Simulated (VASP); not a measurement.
# Li2CoCl4: the relaxed cell at several levels, part 3 of 3

How much does the cell of Li2CoCl4 depend on the functional? The start is a computed cell from the Materials Project.

VASP 6.6.1, plane waves and PAW; the level of theory is named at each step.

Still holding for the runs below: The cell holds one magnetic atom, so no antiferromagnetic order fits into it. Experiment finds antiferromagnetic order in this phase (below 6.8 K, arxiv:2307.06899), so this ferromagnetic run describes another state.

So far. Step 3 (Relaxation with PBEsol): It ends at 18.09 Å³/atom, -0.9 % from the start, with -0.04 GPa left. The conventional cell has a = 7.189, b = 10.126 and c = 3.479 Å. Step 4 (Relaxation with r2SCAN): It ends at 18.62 Å³/atom, +2.0 % from the start, with 0.04 GPa left. The conventional cell has a = 7.153, b = 10.366 and c = 3.515 Å.

## (5) Relaxation with r2SCAN + rVV10

This step: r2SCAN with rVV10, spin-polarised from a ferromagnetic start (one magnetic atom a cell); plane waves and PAW (Li_sv, Co, Cl) (VASP 6.6.1).

LUSE_VDW switches on a nonlocal correlation term for dispersion.

File INCAR:

```
SYSTEM = Li2CoCl4
PREC = Accurate
ENCUT = 700
EDIFF = 1E-06
NELM = 100
ISMEAR = -1
SIGMA = 0.05
LREAL = .FALSE.
ALGO = Normal
METAGGA = R2SCAN
LUSE_VDW = .TRUE.
IVDW_NL = 2
BPARAM = 11.95
CPARAM = 0.0093
LASPH = .TRUE.
NBANDS = 34
ISPIN = 2
MAGMOM = 0 0 2 0 0 0 0
LMAXMIX = 4
LORBIT = 11
LWAVE = .FALSE.
LCHARG = .FALSE.
KPAR = 8
IBRION = 2
NSW = 60
ISIF = 3
EDIFFG = -0.01
```

File POSCAR:

```
Li2CoCl4
1.0
    3.6192217400     -4.9155678900      0.0000000000
    3.6192217400      4.9155678900      0.0000000000
    0.0000000000      0.0000000000      3.5894800800
Li Co Cl
2 1 4
Direct
    0.5000000000      0.0000000000      0.5000000000
    0.0000000000      0.5000000000      0.5000000000
    0.0000000000      0.0000000000      0.0000000000
    0.7713001700      0.7713001700      0.5000000000
    0.7664696000      0.2335304000      0.0000000000
    0.2286998300      0.2286998300      0.5000000000
    0.2335304000      0.7664696000      0.0000000000
```

File KPOINTS:

```
Automatic mesh
0
Gamma
4 4 6
0 0 0
```

PAW data sets: Li_sv, Co and Cl (PBE family, release 64).

Command:

```console
> mpirun -np 8 vasp_std
```

The log of the run:

```text
[banner, memory and clock lines left out]
running    8 mpi-ranks, on    1 nodes
[...]
[... a notice as in an earlier step ...]

|                                                                             |
|               ----> ADVICE to this user running VASP <----                  |
|                                                                             |
|     You have switched on vdW-DFT.                                           |
|     This routine was written and supplied by Jiri Klimes. We recommend      |
|     that you carefully read and cite the following publications:            |
|       J. Klimes, D.R. Bowler, A. Michelides                                 |
|          J. Phys.: Cond Matt. 22 022201 (2010)                              |
|       J. Klimes, D.R. Bowler, A. Michelides                                 |
|          Phys. Rev. B. 83, 195131 (2011)                                    |
|     and references therein.                                                 |
[...]
3 F= -.52150316E+02 E0= -.52150309E+02  d E =-.132630E+00  mag=     3.0000
   4 F= -.52176341E+02 E0= -.52176332E+02  d E =-.260250E-01  mag=     3.0000
   5 F= -.52180798E+02 E0= -.52180788E+02  d E =-.304818E-01  mag=     3.0000
   6 F= -.52181154E+02 E0= -.52181143E+02  d E =-.308374E-01  mag=     3.0000
   7 F= -.52183962E+02 E0= -.52183951E+02  d E =-.280862E-02  mag=     3.0000
   8 F= -.52185484E+02 E0= -.52185473E+02  d E =-.433086E-02  mag=     3.0000
   9 F= -.52184758E+02 E0= -.52184746E+02  d E =-.360469E-02  mag=     3.0000
  10 F= -.52185791E+02 E0= -.52185779E+02  d E =-.463753E-02  mag=     3.0000
  11 F= -.52186565E+02 E0= -.52186553E+02  d E =-.773474E-03  mag=     3.0000
  12 F= -.52186672E+02 E0= -.52186660E+02  d E =-.880452E-03  mag=     3.0000
  13 F= -.52186782E+02 E0= -.52186770E+02  d E =-.990578E-03  mag=     3.0000
  14 F= -.52186977E+02 E0= -.52186966E+02  d E =-.195515E-03  mag=     3.0000
  15 F= -.52186969E+02 E0= -.52186958E+02  d E =-.187798E-03  mag=     3.0000
  16 F= -.52186975E+02 E0= -.52186964E+02  d E =-.193770E-03  mag=     3.0000
  17 F= -.52187066E+02 E0= -.52187054E+02  d E =-.901052E-04  mag=     3.0000
  18 F= -.52187093E+02 E0= -.52187082E+02  d E =-.117600E-03  mag=     3.0000
[...]
reached required accuracy - stopping structural energy minimisation
```

The job ended after 45 min (8 MPI ranks of Intel Xeon 6975P-C (Granite Rapids), shared host; peak memory 7.6 GiB; 5.3 h of CPU time).

OUTCAR, selected parts (step 5):

```text
  Total        0.0023633      0.0256944     -0.0243761      0.0000000      0.0000000      0.0000000
  in kB        0.0298194      0.3242038     -0.3075706      0.0000000      0.0000000      0.0000000
  external PRESSURE =       0.0154842 kB  Pullay stress =       0.0000000 kB

 POSITION                                       TOTAL-FORCE (eV/Angst)
 -----------------------------------------------------------------------------------
      1.77069     -2.56453      1.74767         0.000000      0.000000      0.000000
      1.77069      2.56453      1.74767         0.000000      0.000000      0.000000
      0.00000     -0.00000      0.00000         0.000000      0.000000      0.000000
      5.41260      0.00000      1.74767        -0.001524      0.000000     -0.000000
      3.54138     -2.65545      0.00000         0.000000     -0.009701      0.000000
      1.67015      0.00000      1.74767         0.001524      0.000000      0.000000
      3.54138      2.65545      0.00000         0.000000      0.009701      0.000000
 -----------------------------------------------------------------------------------
    total drift:                               -0.000000     -0.000000      0.000000

  FREE ENERGIE OF THE ION-ELECTRON SYSTEM (eV)
  ---------------------------------------------------
  free  energy   TOTEN  =       -52.1870930333 eV

  energy  without entropy=      -52.1870705294  energy(sigma->0) =      -52.18708178

 magnetization (x)
# of ion       s       p       d       tot
------------------------------------------
    1       -0.000  -0.000   0.000  -0.000
    2       -0.000  -0.000   0.000  -0.000
    3        0.020   0.014   2.575   2.609
    4        0.008   0.109   0.000   0.117
    5        0.003   0.031   0.000   0.034
    6        0.008   0.109   0.000   0.117
    7        0.003   0.031   0.000   0.034
--------------------------------------------------
tot          0.042   0.294   2.575   2.911

[... 2 parts as in an earlier step ...]

[... 2 further parts left out ...]
[key lines of the parts left out:]
E-fermi :   2.6950
```

Step by step:

```tsv
step	energy less that of the first step (eV)	largest force (eV/Å)	pressure (GPa)	volume (Å³)
1	0.0000	0.9281	1.85	127.72
2	-0.1288	0.1988	-0.79	131.61
3	-0.1326	0.0793	-1.36	132.66
4	-0.1587	0.0663	-0.57	130.11
5	-0.1631	0.1413	-0.17	128.94
6	-0.1635	0.1667	-0.03	128.57
7	-0.1663	0.1065	-0.07	128.18
8	-0.1678	0.0480	-0.10	127.81
9	-0.1671	0.0669	-0.14	127.05
10	-0.1681	0.0301	-0.10	127.55
11	-0.1689	0.0163	0.02	127.12
12	-0.1690	0.0189	0.06	127.01
13	-0.1691	0.0212	0.11	126.79
14	-0.1693	0.0111	0.00	126.97
15	-0.1693	0.0123	-0.02	126.99
16	-0.1693	0.0123	-0.01	126.97
17	-0.1694	0.0102	0.00	126.98
18	-0.1694	0.0097	0.00	126.98
```

```tsv
conventional cell, symmetrised	before	after	change
a (Å)	7.238	7.083	-2.2 %
b (Å)	9.831	10.258	+4.3 %
c (Å)	3.589	3.495	-2.6 %
volume (Å³/atom)	18.25	18.14	-0.6 %
```

The atoms that moved most (Å, as changes of fractional coordinates times the final cell):

```tsv
atom	dx	dy	dz	length
Cl7	0.000	-0.078	0.000	0.078
Cl5	0.000	0.078	0.000	0.078
Cl6	0.050	0.000	0.000	0.050
Cl4	-0.050	0.000	0.000	0.050
```

The relaxed structure:

```cif
data_structure
_symmetry_space_group_name_H-M 'P 1'
_symmetry_Int_Tables_number 1
_cell_length_a 6.2329
_cell_length_b 6.2329
_cell_length_c 3.4953
_cell_angle_alpha 90.000
_cell_angle_beta 90.000
_cell_angle_gamma 110.754
_cell_volume 126.98
loop_
_atom_site_label
_atom_site_type_symbol
_atom_site_fract_x
_atom_site_fract_y
_atom_site_fract_z
_atom_site_occupancy
Li1 Li 0.50000 0.00000 0.50000 1
Li2 Li 0.00000 0.50000 0.50000 1
Co3 Co 0.00000 0.00000 0.00000 1
Cl4 Cl 0.76419 0.76419 0.50000 1
Cl5 Cl 0.75886 0.24114 0.00000 1
Cl6 Cl 0.23581 0.23581 0.50000 1
Cl7 Cl 0.24114 0.75886 0.00000 1
```

It ends at 18.14 Å³/atom, -0.6 % from the start, with 0.00 GPa left. The conventional cell has a = 7.083, b = 10.258 and c = 3.495 Å. Against plain r2SCAN, the dispersion term moves a by -1.0 %, b by -1.0 % and c by -0.6 %.

## (6) Relaxation with BLYP + D3(BJ)

This step: BLYP with D3(BJ), spin-polarised from a ferromagnetic start (one magnetic atom a cell); plane waves and PAW (Li_sv, Co, Cl) (VASP 6.6.1).

BLYP comes from molecular chemistry and underbinds dense solids. A dispersion term adds the long-range attraction that semilocal functionals lack. D3 with Becke-Johnson damping keeps a finite attraction at short range.

File INCAR:

```
SYSTEM = Li2CoCl4
PREC = Accurate
ENCUT = 700
EDIFF = 1E-06
NELM = 100
ISMEAR = -1
SIGMA = 0.05
LREAL = .FALSE.
ALGO = Normal
GGA = B5
ALDAX = 1
AGGAX = 1
AGGAC = 1
ALDAC = 0
IVDW = 12
VDW_S6 = 1
VDW_S8 = 2.6996
VDW_A1 = 0.4298
VDW_A2 = 4.2359
NBANDS = 34
ISPIN = 2
MAGMOM = 0 0 2 0 0 0 0
LASPH = .TRUE.
LMAXMIX = 4
LORBIT = 11
LWAVE = .FALSE.
LCHARG = .FALSE.
KPAR = 8
IBRION = 2
NSW = 60
ISIF = 3
EDIFFG = -0.01
```

POSCAR is that of step 5.

KPOINTS is that of step 5.

Command:

```console
> mpirun -np 8 vasp_std
```

The log of the run:

```text
[banner, memory and clock lines left out]
running    8 mpi-ranks, on    1 nodes
[...]
[... a notice as in an earlier step ...]

 [... a notice as in an earlier step ...]

 LDA part: xc-table for (Slater(with rela. corr.)+VWN5), standard interpolation
 POSCAR, INCAR and KPOINTS ok, starting setup
[...]
entering main loop
       N       E                     dE             d eps       ncg     rms          rms(c)
DAV:   1     0.421743939053E+03    0.42174E+03   -0.21135E+04  3808   0.152E+03
DAV:   2     0.297487182533E+02   -0.39200E+03   -0.36345E+03  4168   0.348E+02
DAV:   3    -0.207431957965E+02   -0.50492E+02   -0.49666E+02  4670   0.127E+02
DAV:   4    -0.263623628968E+02   -0.56192E+01   -0.55824E+01  6952   0.298E+01
[...]
DAV:  15    -0.249768262442E+02    0.10173E-04   -0.15829E-04  5862   0.619E-02    0.295E-02
DAV:  16    -0.249768267189E+02   -0.47470E-06   -0.30979E-05  5520   0.722E-02    0.849E-03
DAV:  17    -0.249768273680E+02   -0.64905E-06   -0.66914E-06  5112   0.168E-02
[...]
3 F= -.28528680E+02 E0= -.28526774E+02  d E =-.229062E+00  mag=     3.0000
   5 F= -.28554457E+02 E0= -.28552295E+02  d E =-.244649E-01  mag=     3.0000
   7 F= -.28558451E+02 E0= -.28556158E+02  d E =-.284589E-01  mag=     3.0000
   9 F= -.28571552E+02 E0= -.28569171E+02  d E =-.131012E-01  mag=     3.0000
  11 F= -.28572594E+02 E0= -.28570171E+02  d E =-.141431E-01  mag=     3.0000
  13 F= -.28576023E+02 E0= -.28573353E+02  d E =-.342886E-02  mag=     3.0000
  15 F= -.28577614E+02 E0= -.28574919E+02  d E =-.159159E-02  mag=     3.0000
  17 F= -.28579578E+02 E0= -.28577083E+02  d E =-.196411E-02  mag=     3.0000
  19 F= -.28579699E+02 E0= -.28577249E+02  d E =-.880902E-04  mag=     3.0000
  21 F= -.28579804E+02 E0= -.28577353E+02  d E =-.102476E-03  mag=     3.0000
  23 F= -.28579881E+02 E0= -.28577408E+02  d E =-.179362E-03  mag=     3.0000
  25 F= -.28580038E+02 E0= -.28577572E+02  d E =-.336900E-03  mag=     3.0000
  27 F= -.28580034E+02 E0= -.28577570E+02  d E =-.332440E-03  mag=     3.0000
  29 F= -.28580059E+02 E0= -.28577597E+02  d E =-.254054E-04  mag=     3.0000
  31 F= -.28580085E+02 E0= -.28577634E+02  d E =-.263274E-04  mag=     3.0000
  32 F= -.28580102E+02 E0= -.28577666E+02  d E =-.432971E-04  mag=     3.0000
[...]
reached required accuracy - stopping structural energy minimisation
```

Elapsed: 19 min, on 8 MPI ranks; peak memory 4.9 GiB; 2.1 h of CPU time.

Parts of OUTCAR (step 6):

```text
 Edisp (eV)   -3.50525

 Edisp (eV)   -3.50449

  Total      -0.00350     0.01757     0.01724     0.00000     0.00000     0.00000
  in kB      -0.04457     0.22391     0.21972     0.00000     0.00000     0.00000
  external pressure =        0.13 kB  Pullay stress =        0.00 kB

 POSITION                                       TOTAL-FORCE (eV/Angst)
 -----------------------------------------------------------------------------------
      1.75602     -2.50022      1.78930         0.000000      0.000000     -0.000000
      1.75602      2.50022      1.78930         0.000000      0.000000     -0.000000
      0.00000     -0.00000      0.00000         0.000000      0.000000     -0.000000
      5.33575      0.00000      1.78930        -0.008655      0.000000      0.000000
      3.51204     -2.54703      0.00000         0.000000      0.004046     -0.000000
      1.68833      0.00000      1.78930         0.008655      0.000000     -0.000000
      3.51204      2.54703      3.57860         0.000000     -0.004046      0.000000
 -----------------------------------------------------------------------------------
    total drift:                                0.000000     -0.000000      0.000000

  FREE ENERGIE OF THE ION-ELECTRON SYSTEM (eV)
  ---------------------------------------------------
  free  energy   TOTEN  =       -28.5801023182 eV

  energy  without entropy=      -28.5752303109  energy(sigma->0) =      -28.57766631

 magnetization (x)
# of ion       s       p       d       tot
------------------------------------------
    1        0.000   0.000   0.000   0.000
    2        0.000   0.000   0.000   0.000
    3        0.009   0.007   2.483   2.498
    4        0.007   0.109   0.000   0.116
    5        0.003   0.061   0.000   0.065
    6        0.007   0.109   0.000   0.116
    7        0.003   0.061   0.000   0.065
--------------------------------------------------
tot          0.029   0.348   2.483   2.860

[... 2 parts as in an earlier step ...]

[... 2 further parts left out ...]
[key lines of the parts left out:]
E-fermi :   3.2531
```

It ends at 17.96 Å³/atom, -1.6 % from the start, with 0.01 GPa left. The conventional cell has a = 7.024, b = 10.001 and c = 3.579 Å.

## (7) The cells as a table

This step: relaxed cells at several levels; plane waves and PAW (VASP 6.6.1).

No new run; the numbers come from the runs before.

Lengths are those of the conventional cell; cost is the wall time of each run, as given at its step, times its ranks, without the set-up around it. Results by level, by row:

```tsv
level	volume (Å³/atom)	change from the start (%)	a (Å)	b (Å)	c (Å)	largest site moment (μB)	cost (core minutes)
LDA	16.94	-7.1	7.012	9.898	3.418	2.402	52.1
PBEsol	18.09	-0.9	7.189	10.13	3.479	2.47	48.1
r2SCAN	18.62	2	7.153	10.37	3.515	2.612	141
r2SCAN + rVV10	18.14	-0.6	7.083	10.26	3.495	2.609	363
BLYP + D3(BJ)	17.96	-1.6	7.024	10	3.579	2.498	155
```

## (8) Summary of results

| Quantity | Value |
| --- | --- |
| volume, LDA | 16.94 Å³/atom |
| volume, PBEsol | 18.09 Å³/atom |
| volume, r2SCAN | 18.62 Å³/atom |
| volume, r2SCAN + rVV10 | 18.14 Å³/atom |
| volume, BLYP + D3(BJ) | 17.96 Å³/atom |

**Reading.** For Li2CoCl4 the levels give volumes between 16.94 Å³/atom (LDA) and 18.62 Å³/atom (r2SCAN), a spread of 9.9 %, while the cost of the finished runs spans a factor of 7.5. The costs hold the number of ionic steps as well as the price of the functional. Adding rVV10 to r2SCAN changes the volume by -2.6 % (a by -1.0 %, b by -1.0 % and c by -0.6 %). Within 0.02 Å all end in space group Cmmm; the runs can't lower the symmetry of the start. Only the typed magnetic starts were tried, so the magnetic ground state may differ and with it the other results. Only ferromagnetic starts were used, while the crystal orders antiferromagnetically, so what depends on the order belongs to another state. Each is a single relaxation on the plane waves of the start cell, so larger changes of volume carry a basis-set error that was not tested here. Zero-point and thermal expansion are not included.

[Lines on the potential files, build, host, timing and source positions are cut from VASP's logs without a mark.]

[Logs are printed without paths, hosts, clocks, repeated set-up lines and the standing remarks that a program may print on its own settings, such as how far it seeks lower states.]

[Hosts, paths, dates, database ids (printed as entryN), source tags and the programs' standing remarks are cut or masked in the printed files.]

[A measured line is paired with the nearest computed mode of its activity, which favours agreement.]

[In band tables of VASP the shares of atoms and orbitals are scaled to a sum of 1 inside the atoms' spheres.]
